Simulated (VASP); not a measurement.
# RbAs2Ir2 in VASP: work function with PBE

Aim: the work function of RbAs2Ir2 with PBE.

All numbers are computed with VASP 6.6.1; they aren't measurements. Logs are shortened: lines on timing, memory, paths and dates and some standing lists are left out, and cuts for length are marked.

## Step 1: The cell of the first run

The cell holds a slab with vacuum, 10 atoms: a = 4.033 Å, b = 4.033 Å, c = 27.638 Å, α = 90.00°, β = 90.00°, γ = 90.00°.

## Step 2: Work function, PBE (the (0 0 1) slab of RbAs2Ir2, cut from the database cell, not relaxed)

INCAR reads:

```
PREC = Accurate
ENCUT = 520
EDIFF = 1E-6
ISMEAR = 0
SIGMA = 0.05
LREAL = False
LASPH = True
NELM = 80
ALGO = Normal
ISIF = 2
LWAVE = False
LCHARG = True
LDIPOL = True
IDIPOL = 3
DIPOL = 0.5 0.5 0.474
GGA = PE
LELF = True
LVHAR = True
LVACPOTAV = True
```

KPOINTS reads:

```
Automatic mesh
0
Gamma
  7 7 1
```

POSCAR reads:

```
RbAs2Ir2
1.0
    4.0328014400      0.0000000000      0.0000000000
    0.0000000000      4.0328014400      0.0000000000
    0.0000000000      0.0000000000     27.6382179036
Ir As Rb
4 4 2
Direct
    0.5000000000      0.0000000000      0.2713633718
    0.0000000000      0.5000000000      0.2713633718
    0.0000000000      0.5000000000      0.5250661096
    0.5000000000      0.0000000000      0.5250661096
    0.0000000000      0.0000000000      0.3214955909
    0.0000000000      0.0000000000      0.4749338904
    0.5000000000      0.5000000000      0.5751983287
    0.5000000000      0.5000000000      0.7286366282
    0.5000000000      0.5000000000      0.3982147407
    0.0000000000      0.0000000000      0.6519174785
```

Potentials or basis: VASP PAW PBE potentials, release 64 (Ir, As, Rb_sv).

On the command line:

```sh
> cat potpaw_PBE.64/Ir/POTCAR potpaw_PBE.64/As/POTCAR potpaw_PBE.64/Rb_sv/POTCAR > POTCAR
> mpirun -np 1 vasp_std > vasp.out
```

OUTCAR:

```text
PREC = Accurate
   ENCUT = 520
   EDIFF = 1E-6
   ISMEAR = 0
   LREAL = False
   LASPH = True
   NELM = 80
   ISIF = 2
   GGA = PE

 ion  position               nearest neighbor table
   1  0.500  0.000  0.271-   5 2.45   5 2.45   2 2.85   2 2.85   2 2.85   2 2.85   9 4.04   9 4.04

   2  0.000  0.500  0.271-   5 2.45   5 2.45   1 2.85   1 2.85   1 2.85   1 2.85   9 4.04   9 4.04

   3  0.000  0.500  0.525-   7 2.45   7 2.45   6 2.45   6 2.45   4 2.85   4 2.85   4 2.85   4 2.85
                             9 4.04   9 4.04  10 4.04  10 4.04
   4  0.500  0.000  0.525-   7 2.45   7 2.45   6 2.45   6 2.45   3 2.85   3 2.85   3 2.85   3 2.85
                             9 4.04   9 4.04  10 4.04  10 4.04
   5  0.000  0.000  0.321-   1 2.45   2 2.45   2 2.45   1 2.45   9 3.55   9 3.55   9 3.55   9 3.55

   6  0.000  0.000  0.475-   3 2.45   4 2.45   3 2.45   4 2.45   9 3.55   9 3.55   9 3.55   9 3.55

   7  0.500  0.500  0.575-   3 2.45   4 2.45   4 2.45   3 2.45  10 3.55  10 3.55  10 3.55  10 3.55

   8  0.500  0.500  0.729-  10 3.55  10 3.55  10 3.55  10 3.55
   9  0.500  0.500  0.398-   6 3.55   6 3.55   6 3.55   6 3.55   5 3.55   5 3.55   5 3.55   5 3.55
                             3 4.04   4 4.04   2 4.04   3 4.04   1 4.04   2 4.04   1 4.04   4 4.04
  10  0.000  0.000  0.652-   8 3.55   8 3.55   8 3.55   8 3.55   7 3.55   7 3.55   7 3.55   7 3.55
                             3 4.04   3 4.04   4 4.04   4 4.04

  LATTYP: Found a simple tetragonal cell.
 ALAT       =     4.0328014400
 C/A-ratio  =     6.8533545018

  Lattice vectors:

 A1 = (   4.0328014400,   0.0000000000,   0.0000000000)
 A2 = (   0.0000000000,   4.0328014400,   0.0000000000)
 A3 = (   0.0000000000,   0.0000000000,  27.6382179036)

Analysis of symmetry for initial positions (statically):
=====================================================================
 Subroutine PRICEL returns:
 Original cell was already a primitive cell.

 Routine SETGRP: Setting up the symmetry group for a
 simple tetragonal supercell.

 Subroutine GETGRP returns: Found  8 space group operations
 (whereof  8 operations were pure point group operations)
 out of a pool of 16 trial point group operations.

The static configuration has the point symmetry C_4v.

Analysis of symmetry for dynamics (positions and initial velocities):
=====================================================================
 Subroutine PRICEL returns:
 Original cell was already a primitive cell.

 Routine SETGRP: Setting up the symmetry group for a
 simple tetragonal supercell.

[... 121 lines left out ...]
   EFERMI_NEDOS =   21; number of points for ismear=-14 and -15
   IALGO  =     38    algorithm
   IMIX   =      4    mixing-type and parameters
     AMIX     =   0.40;   BMIX     =  1.00
     AMIX_MAG =   1.60;   BMIX_MAG =  1.00
  volume/ion in A,a.u.               =      44.95       303.33
  Fermi-wavevector in a.u.,A,eV,Ry     =   0.897245  1.695546 10.953340  0.805048
  Thomas-Fermi vector in A             =   2.019804
   LORBIT       =      0    0 simple, 1 ext, 2 COOP (PROOUT), +10 PAW based schemes
   GGA     = PE    functional components
   LHFCALC =     F    Hartree Fock is set to
   AEXX    =    0.0000 exact exchange contribution
   IVDW    =     0    specifies the selected vdW correction
   LEPSILON=     F    determine dielectric tensor
   LRPA    =     F    only Hartree local field effects (RPA)
 non-spin polarized calculation
 Gauss-broadening in eV      SIGMA  =   0.05
  energy-cutoff  :      520.00
  volume of cell :      449.49
 maximum number of plane-waves:     12199
 NGX is ok and might be reduce to    30
   NGX = 15   NGY = 15   NGZ =103

 dipolmoment           0.000000      0.000000     -0.257915 electrons x Angstroem

 number of electron      74.0000006 magnetization

 dipolmoment           0.000000      0.000000      0.037634 electrons x Angstroem

 Free energy of the ion-electron system (eV)
  ---------------------------------------------------
  ext. energy  EPLUGINS =         0.00000000
  ---------------------------------------------------
  free energy    TOTEN  =       -54.50019976 eV

  energy without entropy =      -54.48105545  energy(sigma->0) =      -54.49062760

 E-fermi :  -0.4427     XC(G=0):  -5.8401

 val. band max:       -0.4480457388   @ k =   0.4286   0.2857   0.0000
 cond. band min:      -0.4332647518   @ k =   0.2857   0.2857   0.0000
 fundamental gap:      0.0147809870
 Fermi energy:        -0.4426736750

 k-point     1 :       0.0000    0.0000    0.0000
  band No.  band energies     occupation
      1     -28.0457      2.00000
      2     -27.2318      2.00000
      3     -13.7119      2.00000
      4     -12.7221      2.00000
      5     -12.4287      2.00000
      6     -12.0473      2.00000
[... 459 lines left out ...]
     43       0.7641      0.00000
     44       1.0506      0.00000

------------------------ aborting loop because EDIFF is reached ----------------------------------------

  FORCE on cell =-STRESS in cart. coord.  units (eV):
  Direction    XX          YY          ZZ          XY          YZ          ZX
  --------------------------------------------------------------------------------------
  -------------------------------------------------------------------------------------
  Total       -4.9024551     -4.9024551      1.3616624      0.0000000     -0.0000000      0.0000000
  in kB      -17.4743284    -17.4743284      4.8535143      0.0000000     -0.0000000      0.0000000
  external PRESSURE =     -10.0317142 kB  Pullay stress =       0.0000000 kB

 VOLUME and BASIS-vectors are now :
 -----------------------------------------------------------------------------
  energy-cutoff  :      520.00
  volume of cell :      449.49
      direct lattice vectors                 reciprocal lattice vectors
     4.032801440  0.000000000  0.000000000     0.247966585  0.000000000  0.000000000
     0.000000000  4.032801440  0.000000000     0.000000000  0.247966585  0.000000000
     0.000000000  0.000000000 27.638217904     0.000000000  0.000000000  0.036181783

 POSITION                                       TOTAL-FORCE (eV/Angst)
 -----------------------------------------------------------------------------------
      2.01640      0.00000      7.50000        -0.000000      0.000000      0.208287
      0.00000      2.01640      7.50000        -0.000000     -0.000000      0.208287
      0.00000      2.01640     14.51189        -0.000000      0.000000     -0.015721
      2.01640      0.00000     14.51189        -0.000000      0.000000     -0.015721
      0.00000      0.00000      8.88557         0.000000      0.000000     -0.306355
      0.00000      0.00000     13.12633        -0.000000      0.000000     -0.432559
      2.01640      2.01640     15.89746        -0.000000      0.000000      0.470865
      2.01640      2.01640     20.13822        -0.000000      0.000000     -0.007497
      2.01640      2.01640     11.00595        -0.000000     -0.000000     -0.251407
      0.00000      0.00000     18.01784         0.000000      0.000000      0.141821
 -----------------------------------------------------------------------------------
    total drift:                                0.000000      0.000000      0.000097

  FREE ENERGIE OF THE ION-ELECTRON SYSTEM (eV)
  ---------------------------------------------------
  free  energy   TOTEN  =       -54.5001997610 eV

  energy  without entropy=      -54.4810554485  energy(sigma->0) =      -54.49062760

 vacuum level on the upper side and lower side of the slab         5.413         4.995
```

Run time: 8.2 min. Hardware: 1 thread of AMD EPYC 7R43 (Zen 3), shared host; peak memory 0.51 GiB.

Results:

* Free energy: -54.5002 eV
* Largest force: 0.471 eV/Å
* Band gap on the k mesh: none (metal or under the smearing width)
* Work function of the upper face: 5.86 eV
* Work function of the lower face: 5.44 eV

Forces in eV/Å, atoms in the order of the input:
```
Ir   0.000  0.000  0.208
Ir   0.000  0.000  0.208
Ir   0.000  0.000 -0.016
Ir   0.000  0.000 -0.016
As   0.000  0.000 -0.306
As   0.000  0.000 -0.433
As   0.000  0.000  0.471
As   0.000  0.000 -0.007
Rb   0.000  0.000 -0.251
Rb   0.000  0.000  0.142
```

Levels at points of the mesh, in eV from the Fermi level:
```csv
k point,band 33,band 34,band 35,band 36,band 37,band 38,band 39,band 40,band 41,band 42
"(0.00, 0.00, 0.00)",-0.27,-0.27,0.49,0.49,0.82,1.06,1.06,1.68,1.73,1.73
```

The run has no spin-orbit coupling, so splittings on Ir are missing.
